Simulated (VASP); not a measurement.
## How PAW data sets and SCF solver change a VASP run on TiO2 (Anatase)

How sensitive are energy, pressure and forces of TiO2 (Anatase) to the PAW data sets and SCF solver? The series runs use LDA. The PAW data sets tried: minimal 64: Ti O; recommended 64: Ti_sv O; recommended 54: Ti_sv O; materialsproject 64: Ti_pv O; gw 64: Ti_sv_GW O_GW; hard 64: Ti_sv O_h; soft 64: Ti_sv O_s. The SCF solver tried: ALGO = Normal; ALGO = Fast; ALGO = VeryFast; ALGO = All; ALGO = Damped; AMIX = 0.1, BMIX = 0.01; AMIX = 0.8; IMIX = 1, AMIX = 0.2. The start is a cell from a database of measured crystal structures.

Method: LDA; plane waves and PAW (Ti, O), in the first sound run; inputs show where later runs differ, in VASP 6.6.1.

### Step 1. Set-up

The structure is tetragonal, space group I4_1/amd (No. 141). The conventional cell has a = 3.784 Å, b = 3.784 Å, c = 9.515 Å, α = 90.00°, β = 90.00°, γ = 90.00°. Nearest to Ti lie 6 O at 1.93 to 1.98 Å. Nearest to O lie 3 Ti at 1.93 to 1.98 Å. Farther neighbours and most contacts between anions are not listed.

Coordinates:

```xyz
6
Lattice="-3.7842 0.0000 0.0000 0.0000 3.7842 0.0000 1.8921 -1.8921 -4.7573" Properties=species:S:1:pos:R:3 pbc="T T T"
Ti    0.0000    0.0000    0.0000
Ti   -1.8921    0.0000   -2.3786
O    -1.8921    1.8921   -2.7773
O    -1.8921    0.0000   -0.3987
O    -1.8921    0.0000   -4.3586
O     0.0000    0.0000   -1.9800
```

### Step 2. PAW data sets: minimal 64: Ti O

Data sets differ in which electrons are valence and how hard the partial waves are. LDA, the lowest rung, knows the local density alone.

INCAR reads:

```
SYSTEM = TiO2
PREC = Accurate
ENCUT = 520
EDIFF = 1E-06
NELM = 100
ISMEAR = -1
SIGMA = 0.05
LREAL = .FALSE.
ALGO = Normal
GGA = CA
NBANDS = 22
LASPH = .TRUE.
LORBIT = 11
LWAVE = .FALSE.
LCHARG = .FALSE.
KPAR = 4
ISIF = 2
```

POSCAR reads:

```
TiO2
1.0
   -3.7842000000      0.0000000000      0.0000000000
    0.0000000000      3.7842000000      0.0000000000
    1.8921000000     -1.8921000000     -4.7573000000
Ti O
2 4
Direct
    0.0000000000      0.0000000000      0.0000000000
    0.7500000000      0.2500000000      0.5000000000
    0.7919000000      0.7919000000      0.5838000000
    0.5419000000      0.0419000000      0.0838000000
    0.9581000000      0.4581000000      0.9162000000
    0.2081000000      0.2081000000      0.4162000000
```

KPOINTS reads:

```
Automatic mesh
0
Gamma
8 8 8
0 0 0
```

The projector-augmented-wave data sets are Ti and O (PBE family, release 64).

Started as:

```
$ mpirun -np 4 vasp_std
```

Log:

```text
[banner, memory and clock lines left out]
running    4 mpi-ranks, on    1 nodes
 distrk:  each k-point on    1 cores,    4 groups
 distr:  one band on    1 cores,    1 groups

 POSCAR found type information on POSCAR TiO
 POSCAR found :  2 types and       6 ions
|                                                                             |
|               ----> ADVICE to this user running VASP <----                  |
|                                                                             |
|     You enforced a specific xc type in the INCAR file but a different       |
|     [... a line on the potential file left out ...]
|     I HOPE YOU KNOW WHAT YOU ARE DOING!                                     |
|                                                                             |

 LDA part: xc-table for (Slater(with rela. corr.)+CA(PZ))
 , standard interpolation
 POSCAR, INCAR and KPOINTS ok, starting setup
 FFT: planning ... GRIDC
 FFT: planning ... GRID_SOFT
 FFT: planning ... GRID
 WAVECAR not read
 entering main loop
       N       E                     dE             d eps       ncg     rms          rms(c)
DAV:   1     0.361648334312E+03    0.36165E+03   -0.14394E+04  2596   0.143E+03
DAV:   2    -0.631220530255E+01   -0.36796E+03   -0.34975E+03  3306   0.343E+02
DAV:   3    -0.722808554096E+02   -0.65969E+02   -0.64132E+02  3398   0.168E+02
DAV:   4    -0.747200966114E+02   -0.24392E+01   -0.24355E+01  2936   0.364E+01
DAV:   5    -0.747924649295E+02   -0.72368E-01   -0.72345E-01  3322   0.649E+00    0.446E+01
DAV:   6    -0.594776169351E+02    0.15315E+02   -0.96728E+01  3848   0.673E+01    0.150E+01
DAV:   7    -0.588110618136E+02    0.66656E+00   -0.16421E+01  3608   0.341E+01    0.143E+01
DAV:   8    -0.585770219123E+02    0.23404E+00   -0.65738E+00  2738   0.239E+01    0.751E+00
DAV:   9    -0.581811133980E+02    0.39591E+00   -0.17884E+00  2748   0.136E+01    0.370E-01
DAV:  10    -0.581855043644E+02   -0.43910E-02   -0.65421E-02  2982   0.178E+00    0.400E-01
DAV:  11    -0.581966762580E+02   -0.11172E-01   -0.11461E-01  3284   0.226E+00    0.961E-01
DAV:  12    -0.581827455545E+02    0.13931E-01   -0.74667E-02  3860   0.223E+00    0.124E-01
DAV:  13    -0.581828634381E+02   -0.11788E-03   -0.27055E-03  2608   0.373E-01    0.272E-02
DAV:  14    -0.581828696134E+02   -0.61754E-05   -0.48020E-05  3322   0.577E-02    0.174E-02
DAV:  15    -0.581828654088E+02    0.42047E-05   -0.36738E-05  3874   0.465E-02    0.941E-03
DAV:  16    -0.581828646596E+02    0.74917E-06   -0.48183E-06  2588   0.202E-02
   1 F= -.58182865E+02 E0= -.58182865E+02  d E =-.335414E-09
```

Run time: 13 s. Hardware: 4 MPI ranks of Intel Xeon 6975P-C (Granite Rapids), shared host; peak memory 0.79 GiB.

The logs omit lines about the potential files and the build; timing stands in the text.

OUTCAR, selected parts (step 2):

```text
ion  position               nearest neighbor table
   1  0.000  0.000  0.000-   4 1.93   4 1.93   5 1.93   5 1.93   6 1.98   3 1.98   2 3.04   2 3.04
                             2 3.04   2 3.04
   2  0.750  0.250  0.500-   3 1.93   3 1.93   6 1.93   6 1.93   4 1.98   5 1.98   1 3.04   1 3.04
                             1 3.04   1 3.04
   3  0.792  0.792  0.584-   2 1.93   2 1.93   1 1.98
   4  0.542  0.042  0.084-   1 1.93   1 1.93   2 1.98
   5  0.958  0.458  0.916-   1 1.93   1 1.93   2 1.98
   6  0.208  0.208  0.416-   2 1.93   2 1.93   1 1.98

  LATTYP: Found a body centered tetragonal cell.
 ALAT       =     3.7842000000
 C/A-ratio  =     2.5142962846

 Subroutine GETGRP returns: Found 16 space group operations
 (whereof  8 operations were pure point group operations)

The static configuration has the point symmetry D_2d.
 The point group associated with its full space group is D_4h.

 Found     59 irreducible k-points:

   k-points           NKPTS =     59   k-points in BZ     NKDIM =     59   number of bands    NBANDS=     22

   dimension x,y,z NGX =    28 NGY =   28 NGZ =   42
   dimension x,y,z NGXF=    56 NGYF=   56 NGZF=   84

   ENCUT  =  520.0 eV  38.22 Ry    6.18 a.u.   7.04  7.04 10.15*2*pi/ulx,y,z

   NELECT =      32.0000    total number of electrons

 k-points in reciprocal lattice and weights: Automatic mesh
   0.00000000  0.00000000  0.00000000       0.002
   0.12500000  0.00000000  0.00000000       0.016
   0.25000000  0.00000000  0.00000000       0.016
   0.37500000  0.00000000  0.00000000       0.016
   0.50000000  0.00000000  0.00000000       0.008
   0.12500000  0.12500000  0.00000000       0.016
   0.25000000  0.12500000  0.00000000       0.031
   0.37500000  0.12500000  0.00000000       0.031
   0.50000000  0.12500000  0.00000000       0.031
[...]
0.12500000  0.12500000  0.37500000       0.008
   0.00000000  0.00000000  0.50000000       0.002

 average (electrostatic) potential at core
       1 -28.3572       2 -28.3572       3 -72.9880       4 -72.9880       5 -72.9880
       6 -72.9880

 E-fermi :   1.3404

 k-point     1 :       0.0000    0.0000    0.0000
  band No.  band energies     occupation
    ...
     12      -0.4117      2.00000
     13      -0.4117      2.00000
     14      -0.3994      2.00000
     15      -0.1106      2.00000
     16      -0.1106      2.00000
     17       2.2262      0.00000
     18       2.9756      0.00000
     19       4.1009      0.00000
     20       4.1009      0.00000
     21       4.1709      0.00000
    ...

 k-point     2 :       0.1250    0.0000    0.0000
  band No.  band energies     occupation
    ...
     12      -0.7594      2.00000
     13      -0.5328      2.00000
     14      -0.4033      2.00000
     15      -0.3339      2.00000
     16      -0.0853      2.00000
     17       2.6050      0.00000
     18       3.0339      0.00000
     19       3.7275      0.00000
     20       3.9232      0.00000
     21       4.0580      0.00000
    ...

 k-point     3 :       0.2500    0.0000    0.0000
  band No.  band energies     occupation
    ...
     12      -1.3327      2.00000
     13      -1.0502      2.00000
     14      -0.4468      2.00000
     15      -0.4365      2.00000
     16      -0.1461      2.00000
     17       3.0915      0.00000
     18       3.3901      0.00000
     19       3.4631      0.00000
     20       3.7448      0.00000
     21       3.9920      0.00000
    ...

  Total       -0.8791825     -0.8791825     -0.7990332      0.0000000      0.0000000     -0.0000000
  in kB      -20.6766860    -20.6766860    -18.7917267      0.0000000      0.0000000     -0.0000000
  external PRESSURE =     -20.0483663 kB  Pullay stress =       0.0000000 kB

  energy-cutoff  :      520.00
  volume of cell :       68.13
      direct lattice vectors                 reciprocal lattice vectors
    -3.784200000  0.000000000  0.000000000    -0.264256646  0.000000000 -0.105101633
     0.000000000  3.784200000  0.000000000     0.000000000  0.264256646 -0.105101633
     1.892100000 -1.892100000 -4.757300000     0.000000000  0.000000000 -0.210203267

 POSITION                                       TOTAL-FORCE (eV/Angst)
 -----------------------------------------------------------------------------------
      0.00000      0.00000      0.00000         0.000000     -0.000000     -0.000000
     -1.89210      0.00000     -2.37865        -0.000000      0.000000     -0.000000
     -1.89210      1.89210     -2.77731         0.000000     -0.000000     -0.020066
     -1.89210      0.00000     -0.39866         0.000000     -0.000000     -0.020066
     -1.89210      0.00000     -4.35864        -0.000000      0.000000      0.020066
      0.00000      0.00000     -1.97999        -0.000000      0.000000      0.020066
 -----------------------------------------------------------------------------------
    total drift:                               -0.000000     -0.000000     -0.000000

  FREE ENERGIE OF THE ION-ELECTRON SYSTEM (eV)
  ---------------------------------------------------
  free  energy   TOTEN  =       -58.1828646596 eV

  energy  without entropy=      -58.1828646593  energy(sigma->0) =      -58.18286466

 total charge
# of ion       s       p       d       tot
------------------------------------------
    1        0.575   1.089   2.717   4.381
    2        0.575   1.089   2.717   4.381
    3        1.562   3.460   0.000   5.021
    4        1.562   3.460   0.000   5.021
    5        1.562   3.460   0.000   5.021
    6        1.562   3.460   0.000   5.021
--------------------------------------------------
tot          7.397  16.017   5.434  28.849

[... 3 further parts left out ...]
```

The gap is read on the k-mesh alone, so it is an upper bound where the band edges lie off the mesh. The PAW data sets were made with PBE, though LDA sets exist; this is a small mismatch. The data set Ti keeps the semicore shell frozen, which is cheaper and a little less accurate.

This step gave:

```
SCF cycles                     : 16
electrons                      : 32
bands                          : 22
irreducible k-points           : 59
symmetry operations            : 16
free energy (TOTEN)            : -58.1829 eV
Fermi energy                   : 1.340 eV
pressure                       : -2.005 GPa
metallic                       : no
valence top at k               : -0.375, 0.375, 0
conduction bottom at k         : 0, 0, 0
least direct gap at k          : 0, 0, 0.25
gap on the k-mesh              : 1.912 eV
least direct gap on the k-mesh : 2.199 eV
```

The series starts at -9.6971 eV an atom and -2.00 GPa, after 16 cycles in 13 s.

### Step 3. PAW data sets: recommended 64: Ti sv O

This step: LDA; plane waves and PAW (Ti_sv, O) (VASP 6.6.1).

Edit INCAR of step 2 so:

```diff
@@ -10,3 +10,3 @@
 GGA = CA
-NBANDS = 22
+NBANDS = 30
 LASPH = .TRUE.
```

POSCAR is that of step 2.

KPOINTS is that of step 2.

Potentials, in the order of the species: Ti_sv and O (PBE family, release 64).

Started as:

```
$ mpirun -np 4 vasp_std
```

Log:

```text
[banner, memory and clock lines left out]
running    4 mpi-ranks, on    1 nodes
[...]
[... a notice as in an earlier step ...]

 LDA part: xc-table for (Slater(with rela. corr.)+CA(PZ))
 , standard interpolation
 POSCAR, INCAR and KPOINTS ok, starting setup
[...]
entering main loop
       N       E                     dE             d eps       ncg     rms          rms(c)
DAV:   1     0.660566480404E+03    0.66057E+03   -0.24540E+04  3540   0.185E+03
DAV:   2     0.341483010734E+02   -0.62642E+03   -0.59549E+03  3902   0.543E+02
DAV:   3    -0.703457172211E+02   -0.10449E+03   -0.10244E+03  5170   0.204E+02
DAV:   4    -0.751714142927E+02   -0.48257E+01   -0.48199E+01  5060   0.444E+01
[...]
DAV:  13    -0.589697950162E+02    0.18037E-03   -0.56591E-04  4274   0.245E-01    0.343E-02
DAV:  14    -0.589697916353E+02    0.33809E-05   -0.65103E-05  5028   0.732E-02    0.926E-03
DAV:  15    -0.589697919329E+02   -0.29763E-06   -0.82037E-06  4546   0.277E-02
   1 F= -.58969792E+02 E0= -.58969792E+02  d E =-.141868E-09
```

Wall time 16 s (4 MPI ranks); peak memory 0.83 GiB; 56 s of CPU time.

OUTCAR, selected parts (step 3):

```text
  Total       -2.4593589     -2.4593589     -2.0601686      0.0000000      0.0000000      0.0000000
  in kB      -57.8394014    -57.8394014    -48.4512127      0.0000000      0.0000000      0.0000000
  external PRESSURE =     -54.7100052 kB  Pullay stress =       0.0000000 kB

 POSITION                                       TOTAL-FORCE (eV/Angst)
 -----------------------------------------------------------------------------------
      0.00000      0.00000      0.00000        -0.000000      0.000000      0.000000
     -1.89210      0.00000     -2.37865         0.000000      0.000000      0.000000
     -1.89210      1.89210     -2.77731         0.000000     -0.000000     -0.087202
     -1.89210      0.00000     -0.39866         0.000000     -0.000000     -0.087202
     -1.89210      0.00000     -4.35864         0.000000      0.000000      0.087202
      0.00000      0.00000     -1.97999        -0.000000     -0.000000      0.087202
 -----------------------------------------------------------------------------------
    total drift:                               -0.000000      0.000000     -0.000000

  FREE ENERGIE OF THE ION-ELECTRON SYSTEM (eV)
  ---------------------------------------------------
  free  energy   TOTEN  =       -58.9697919329 eV

  energy  without entropy=      -58.9697919328  energy(sigma->0) =      -58.96979193

[... 1 part as in an earlier step ...]

[... 2 further parts left out ...]
[key lines of the parts left out:]
E-fermi :   4.0306
```

With 48 valence electrons the pressure is -5.47 GPa, -3.47 GPa from the first of the series, after 15 cycles in 16 s.

### Step 4. PAW data sets: recommended 54: Ti sv O

INCAR is that of step 3.

POSCAR is that of step 3.

KPOINTS is that of step 3.

The projector-augmented-wave data sets are Ti_sv and O (PBE family, release 54).

Started as:

```
$ mpirun -np 4 vasp_std
```

Log:

```text
[... set-up lines as in an earlier step ...]
 entering main loop
       N       E                     dE             d eps       ncg     rms          rms(c)
[... 15 cycles as in an earlier step ...]
   1 F= -.58969792E+02 E0= -.58969792E+02  d E =-.141868E-09
```

It took 16 s on 4 MPI ranks; peak memory 0.83 GiB; 58 s of CPU time.

Parts of OUTCAR (step 4):

```text
[... 6 parts as in an earlier step ...]

[... 1 further part left out ...]
[key lines of the parts left out:]
E-fermi :   4.0306
```

With 48 valence electrons the pressure is -5.47 GPa, -3.47 GPa from the first of the series, after 15 cycles in 16 s.

### Step 5. PAW data sets: materialsproject 64: Ti pv O

This step: LDA; plane waves and PAW (Ti_pv, O) (VASP 6.6.1).

Edit INCAR of step 4 so:

```diff
@@ -10,3 +10,3 @@
 GGA = CA
-NBANDS = 30
+NBANDS = 28
 LASPH = .TRUE.
```

POSCAR is that of step 4.

KPOINTS is that of step 4.

The projector-augmented-wave data sets are Ti_pv and O (PBE family, release 64).

Started as:

```
$ mpirun -np 4 vasp_std
```

Log:

```text
[... set-up lines as in an earlier step ...]
 entering main loop
       N       E                     dE             d eps       ncg     rms          rms(c)
DAV:   1     0.586834592110E+03    0.58683E+03   -0.22504E+04  3312   0.168E+03
DAV:   2     0.369726108902E+02   -0.54986E+03   -0.53107E+03  3340   0.506E+02
DAV:   3    -0.714317523229E+02   -0.10840E+03   -0.10434E+03  4276   0.186E+02
DAV:   4    -0.752349481532E+02   -0.38032E+01   -0.37956E+01  3780   0.420E+01
[...]
DAV:  13    -0.587813630970E+02    0.88036E-04   -0.35492E-04  3396   0.176E-01    0.191E-02
DAV:  14    -0.587813612304E+02    0.18666E-05   -0.35811E-05  4656   0.488E-02    0.523E-03
DAV:  15    -0.587813612370E+02   -0.66384E-08   -0.21833E-06  2552   0.156E-02
   1 F= -.58781361E+02 E0= -.58781361E+02  d E =-.153247E-09
```

Run time: 19 s. Hardware: 4 MPI ranks; peak memory 0.8 GiB.

From OUTCAR (step 5):

```text
  Total       -2.2139639     -2.2139639     -1.7708706      0.0000000      0.0000000      0.0000000
  in kB      -52.0681816    -52.0681816    -41.6474788      0.0000000      0.0000000      0.0000000
  external PRESSURE =     -48.5946140 kB  Pullay stress =       0.0000000 kB

 POSITION                                       TOTAL-FORCE (eV/Angst)
 -----------------------------------------------------------------------------------
      0.00000      0.00000      0.00000        -0.000000      0.000000      0.000000
     -1.89210      0.00000     -2.37865         0.000000     -0.000000      0.000000
     -1.89210      1.89210     -2.77731        -0.000000     -0.000000     -0.070072
     -1.89210      0.00000     -0.39866         0.000000      0.000000     -0.070072
     -1.89210      0.00000     -4.35864         0.000000      0.000000      0.070072
      0.00000      0.00000     -1.97999        -0.000000     -0.000000      0.070072
 -----------------------------------------------------------------------------------
    total drift:                               -0.000000      0.000000     -0.000000

  FREE ENERGIE OF THE ION-ELECTRON SYSTEM (eV)
  ---------------------------------------------------
  free  energy   TOTEN  =       -58.7813612370 eV

  energy  without entropy=      -58.7813612369  energy(sigma->0) =      -58.78136124

[... 1 part as in an earlier step ...]

[... 2 further parts left out ...]
[key lines of the parts left out:]
E-fermi :   2.8017
```

With 44 valence electrons the pressure is -4.86 GPa, -2.85 GPa from the first of the series, after 15 cycles in 19 s.

### Step 6. PAW data sets: GW 64: Ti sv GW O GW

This step: LDA; plane waves and PAW (Ti_sv_GW, O_GW) (VASP 6.6.1).

Edit INCAR of step 5 so:

```diff
@@ -2,3 +2,3 @@
 PREC = Accurate
-ENCUT = 520
+ENCUT = 540
 EDIFF = 1E-06
@@ -10,3 +10,3 @@
 GGA = CA
-NBANDS = 28
+NBANDS = 30
 LASPH = .TRUE.
```

POSCAR is that of step 5.

KPOINTS is that of step 5.

PAW data sets: Ti_sv_GW and O_GW (PBE family, release 64).

Started as:

```
$ mpirun -np 4 vasp_std
```

Log:

```text
[... set-up lines as in an earlier step ...]
 entering main loop
       N       E                     dE             d eps       ncg     rms          rms(c)
DAV:   1     0.992577118350E+03    0.99258E+03   -0.23387E+04  4004   0.189E+03
DAV:   2     0.723199146447E+02   -0.92026E+03   -0.88859E+03  5914   0.105E+03
DAV:   3    -0.770092372200E+02   -0.14933E+03   -0.14287E+03  6388   0.444E+02
DAV:   4    -0.851464740648E+02   -0.81372E+01   -0.80945E+01  6344   0.111E+02
[...]
DAV:  13    -0.636676119277E+02    0.12788E-03   -0.67255E-04  6176   0.468E-01    0.143E-02
DAV:  14    -0.636676107515E+02    0.11762E-05   -0.53634E-05  6600   0.146E-01    0.278E-03
DAV:  15    -0.636676105941E+02    0.15745E-06   -0.77522E-07  2872   0.214E-02
   1 F= -.63667611E+02 E0= -.63667611E+02  d E =-.951239E-10
```

It took 39 s on 4 MPI ranks; peak memory 0.99 GiB; 2.3 min of CPU time.

From OUTCAR (step 6):

```text
  Total       -3.0907460     -3.0907460     -2.6421601      0.0000000      0.0000000      0.0000000
  in kB      -72.6884157    -72.6884157    -62.1385340      0.0000000      0.0000000      0.0000000
  external PRESSURE =     -69.1717884 kB  Pullay stress =       0.0000000 kB

 POSITION                                       TOTAL-FORCE (eV/Angst)
 -----------------------------------------------------------------------------------
      0.00000      0.00000      0.00000        -0.000000      0.000000      0.000000
     -1.89210      0.00000     -2.37865         0.000000     -0.000000      0.000000
     -1.89210      1.89210     -2.77731        -0.000000      0.000000     -0.108140
     -1.89210      0.00000     -0.39866        -0.000000      0.000000     -0.108140
     -1.89210      0.00000     -4.35864         0.000000     -0.000000      0.108140
      0.00000      0.00000     -1.97999         0.000000     -0.000000      0.108140
 -----------------------------------------------------------------------------------
    total drift:                                0.000000      0.000000     -0.000000

  FREE ENERGIE OF THE ION-ELECTRON SYSTEM (eV)
  ---------------------------------------------------
  free  energy   TOTEN  =       -63.6676105941 eV

  energy  without entropy=      -63.6676105940  energy(sigma->0) =      -63.66761059

[... 1 part as in an earlier step ...]

[... 2 further parts left out ...]
[key lines of the parts left out:]
E-fermi :   4.0410
```

With 48 valence electrons the pressure is -6.92 GPa, -4.91 GPa from the first of the series, after 15 cycles in 39 s.

(Continued in part 2 of 3.)

[Lines on the potential files, build, host, timing and source positions are cut from VASP's logs without a mark.]

[Logs are printed without paths, hosts, clocks, repeated set-up lines and the standing remarks that a program may print on its own settings, such as how far it seeks lower states.]

[Hosts, paths, dates, database ids (printed as entryN), source tags and the programs' standing remarks are cut or masked in the printed files.]

[A measured line is paired with the nearest computed mode of its activity, which favours agreement.]

[In band tables of VASP the shares of atoms and orbitals are scaled to a sum of 1 inside the atoms' spheres.]
